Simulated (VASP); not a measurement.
# Ca3GeN (Pm-3m) in VASP: further runs, part 2 of 2

VASP 6.6.1. Earlier steps stand in the parts before.

**3. Relaxation of cell and atoms, PBEsol**

This run uses another cell than the first one, of 22.36 Å³/atom.

INCAR

```
SYSTEM = Ca3GeN
ALGO = Normal
EDIFF = 1E-6
EDIFFG = -0.005
ENCUT = 600
GGA = PS
IBRION = 2
ISIF = 3
ISMEAR = 0
LASPH = .True.
LCHARG = .False.
LREAL = .False.
LWAVE = .False.
NELM = 80
NSW = 70
PREC = Accurate
SIGMA = 0.1
```

KPOINTS

```
k-points
0
Gamma
  8 8 8
  0 0 0
```

POSCAR

```
Ca3GeN
1.0
    4.8173675262      0.0000000000      0.0000000000
    0.0000000000      4.8173675262      0.0000000000
    0.0000000000      0.0000000000      4.8173675262
Ca Ge N
3 1 1
Direct
    0.0000000000      0.5000000000      0.5000000000
    0.5000000000      0.0000000000      0.5000000000
    0.5000000000      0.5000000000      0.0000000000
    0.0000000000      0.0000000000      0.0000000000
    0.5000000000      0.5000000000      0.5000000000
```

Potentials or basis: VASP PAW PBE potentials, release 64 (Ca_sv, Ge_d, N).

Run with:

```
> cat potpaw_PBE.64/Ca_sv/POTCAR potpaw_PBE.64/Ge_d/POTCAR potpaw_PBE.64/N/POTCAR > POTCAR
> mpirun -np 1 vasp_std > vasp.out
```

OUTCAR:

```text
SYSTEM = Ca3GeN
   EDIFF = 1E-6
   EDIFFG = -0.005
   ENCUT = 600
   GGA = PS
   IBRION = 2
   ISIF = 3
   ISMEAR = 0
   LASPH = .True.
   LREAL = .False.
   NELM = 80
   NSW = 70
   PREC = Accurate

 ion  position               nearest neighbor table
   1  0.000  0.500  0.500-   5 2.41   5 2.41
   2  0.500  0.000  0.500-   5 2.41   5 2.41
   3  0.500  0.500  0.000-   5 2.41   5 2.41
   4  0.000  0.000  0.000-
   5  0.500  0.500  0.500-   1 2.41   2 2.41   3 2.41   3 2.41   2 2.41   1 2.41

  LATTYP: Found a simple cubic cell.
 ALAT       =     4.8173675262

  Lattice vectors:

 A1 = (   4.8173675262,   0.0000000000,   0.0000000000)
 A2 = (   0.0000000000,   4.8173675262,   0.0000000000)
 A3 = (   0.0000000000,   0.0000000000,   4.8173675262)

Analysis of symmetry for initial positions (statically):
=====================================================================
 Subroutine PRICEL returns:
 Original cell was already a primitive cell.

 Routine SETGRP: Setting up the symmetry group for a
 simple cubic supercell.

 Subroutine GETGRP returns: Found 48 space group operations
 (whereof 48 operations were pure point group operations)
 out of a pool of 48 trial point group operations.

The static configuration has the point symmetry O_h .

Analysis of symmetry for dynamics (positions and initial velocities):
=====================================================================
 Subroutine PRICEL returns:
 Original cell was already a primitive cell.

 Routine SETGRP: Setting up the symmetry group for a
 simple cubic supercell.

 Subroutine GETGRP returns: Found 48 space group operations
 (whereof 48 operations were pure point group operations)
 out of a pool of 48 trial point group operations.

The dynamic configuration has the point symmetry O_h .

 Subroutine INISYM returns: Found 48 space group operations
 (whereof 48 operations are pure point group operations),
 and found     1 'primitive' translations
[... 123 lines left out ...]
  Fermi-wavevector in a.u.,A,eV,Ry     =   1.243551  2.349971 21.040323  1.546420
  Thomas-Fermi vector in A             =   2.377857
   LORBIT       =      0    0 simple, 1 ext, 2 COOP (PROOUT), +10 PAW based schemes
   GGA     = PS    functional components
   LHFCALC =     F    Hartree Fock is set to
   AEXX    =    0.0000 exact exchange contribution
   IVDW    =     0    specifies the selected vdW correction
   LEPSILON=     F    determine dielectric tensor
   LRPA    =     F    only Hartree local field effects (RPA)
 conjugate gradient relaxation of ions
 non-spin polarized calculation
 Gauss-broadening in eV      SIGMA  =   0.10
  energy-cutoff  :      600.00
  volume of cell :      111.80
 maximum number of plane-waves:      3783
 NGX is ok and might be reduce to    40
   NGX = 19   NGY = 19   NGZ = 19

--------------------------------------- Ionic step        1  -------------------------------------------

 number of electron      49.0000012 magnetization

 Free energy of the ion-electron system (eV)
  ---------------------------------------------------
  ext. energy  EPLUGINS =         0.00000000
  ---------------------------------------------------
  free energy    TOTEN  =       -23.90202590 eV

  energy without entropy =      -23.88113054  energy(sigma->0) =      -23.89157822

------------------------ aborting loop because EDIFF is reached ----------------------------------------

  FORCE on cell =-STRESS in cart. coord.  units (eV):
  Direction    XX          YY          ZZ          XY          YZ          ZX
  --------------------------------------------------------------------------------------
  -------------------------------------------------------------------------------------
  Total       -1.3631878     -1.3631878     -1.3631878      0.0000000      0.0000000      0.0000000
  in kB      -19.5360580    -19.5360580    -19.5360580      0.0000000      0.0000000      0.0000000
  external PRESSURE =     -19.5360580 kB  Pullay stress =       0.0000000 kB
[... 65 lines left out ...]
--------------------------------------- Ionic step        3  -------------------------------------------

 number of electron      48.9999977 magnetization

 Free energy of the ion-electron system (eV)
  ---------------------------------------------------
  ext. energy  EPLUGINS =         0.00000000
  ---------------------------------------------------
  free energy    TOTEN  =       -23.92609484 eV

  energy without entropy =      -23.90576631  energy(sigma->0) =      -23.91593057

 E-fermi :   3.0951     XC(G=0):  -9.7987

 val. band max:        3.0602016083   @ k =   0.2500   0.2500   0.1250
 cond. band min:       3.1051499717   @ k =   0.5000   0.1250   0.0000
 fundamental gap:      0.0449483634
 Fermi energy:         3.0951308635

 k-point     1 :       0.0000    0.0000    0.0000
  band No.  band energies     occupation
      1     -36.4063      2.00000
      2     -36.3020      2.00000
      3     -36.3020      2.00000
      4     -19.9941      2.00000
      5     -19.9941      2.00000
      6     -19.9941      2.00000
[... 757 lines left out ...]
     28       6.5617      0.00000
     29       6.6440      0.00000

 [... further k-points ...]
[... 5 lines left out ...]
  --------------------------------------------------------------------------------------
  -------------------------------------------------------------------------------------
  Total        0.0048546      0.0048546      0.0048546      0.0000000     -0.0000000     -0.0000000
  in kB        0.0720516      0.0720516      0.0720516      0.0000000     -0.0000000     -0.0000000
  external PRESSURE =       0.0720516 kB  Pullay stress =       0.0000000 kB
[... 20 lines left out ...]
  FREE ENERGIE OF THE ION-ELECTRON SYSTEM (eV)
  ---------------------------------------------------
  free  energy   TOTEN  =       -23.9260948356 eV

  energy  without entropy=      -23.9057663076  energy(sigma->0) =      -23.91593057

 reached required accuracy - stopping structural energy minimisation
```

CONTCAR:

```text
Ca3GeN
   1.00000000000000
     4.7614517850076234   -0.0000000000000000    0.0000000000000000
     0.0000000000000000    4.7614517850076234    0.0000000000000000
    -0.0000000000000000    0.0000000000000000    4.7614517850076234
  Ca              Ge              N
     3     1     1
Direct
     0.0000000000000000    0.5000000000000000    0.5000000000000000
     0.5000000000000000    0.0000000000000000    0.5000000000000000
     0.5000000000000000    0.5000000000000000    0.0000000000000000
     0.0000000000000000    0.0000000000000000    0.0000000000000000
     0.5000000000000000    0.5000000000000000    0.5000000000000000

  0.00000000E+00  0.00000000E+00  0.00000000E+00
  0.00000000E+00  0.00000000E+00  0.00000000E+00
  0.00000000E+00  0.00000000E+00  0.00000000E+00
  0.00000000E+00  0.00000000E+00  0.00000000E+00
  0.00000000E+00  0.00000000E+00  0.00000000E+00
```

Wall time 4 min (1 thread of AMD EPYC 7R13 (Zen 3), shared host); peak memory 0.31 GiB.

What came out:

* Free energy: -23.9261 eV
* Relaxed volume: 21.59 Å³/atom
* Relaxed cell: a = 4.761 Å, b = 4.761 Å, c = 4.761 Å, α = 90.00°, β = 90.00°, γ = 90.00°
* Space group after relaxing (to 0.1 Å): Pm-3m (No. 221)
* Energy gained by relaxing: 4.8 meV/atom
* Ionic steps: 3
* Pressure after relaxing: 0.0 GPa
* Band gap on the k mesh: zero (an odd number of electrons rules out a gap without spin polarisation)

Step by step:
```tsv
step	energy change (eV)	largest force (eV/Å)	pressure (GPa)	volume (Å³)
1	0.0000	0.0000	-1.95	111.80
2	-0.0236	0.0000	0.28	107.44
3	-0.0241	0.0000	0.01	107.95
```

Final structure:
```yaml
crystal:
  lattice:
    - [4.76145, 0.00000, 0.00000]
    - [0.00000, 4.76145, 0.00000]
    - [0.00000, 0.00000, 4.76145]
  atoms:
    - { symbol: Ca, position: [0.00000, 0.50000, 0.50000] }
    - { symbol: Ca, position: [0.50000, 0.00000, 0.50000] }
    - { symbol: Ca, position: [0.50000, 0.50000, 0.00000] }
    - { symbol: Ge, position: [0.00000, 0.00000, 0.00000] }
    - { symbol: N, position: [0.50000, 0.50000, 0.50000] }
```

Levels at points of the mesh, in eV from the Fermi level:
```tsv
k point	band 23	band 24	band 25	band 26	band 27	band 28
(0.00, 0.00, 0.00)	1.13	1.13	1.13	1.16	1.16	2.16
(0.50, 0.00, 0.00)	-0.74	0.03	0.03	2.28	2.72	3.25
(0.50, 0.50, 0.00)	-0.75	-0.75	-0.12	3.13	3.50	3.50
(0.50, 0.50, 0.50)	-0.66	-0.66	-0.66	2.82	2.82	2.82
```

Caveat: the PAW data sets were made with another functional, which shifts forces and pressure a little.

The gap in the log of VASP goes by the Fermi energy; the results here count the filled bands.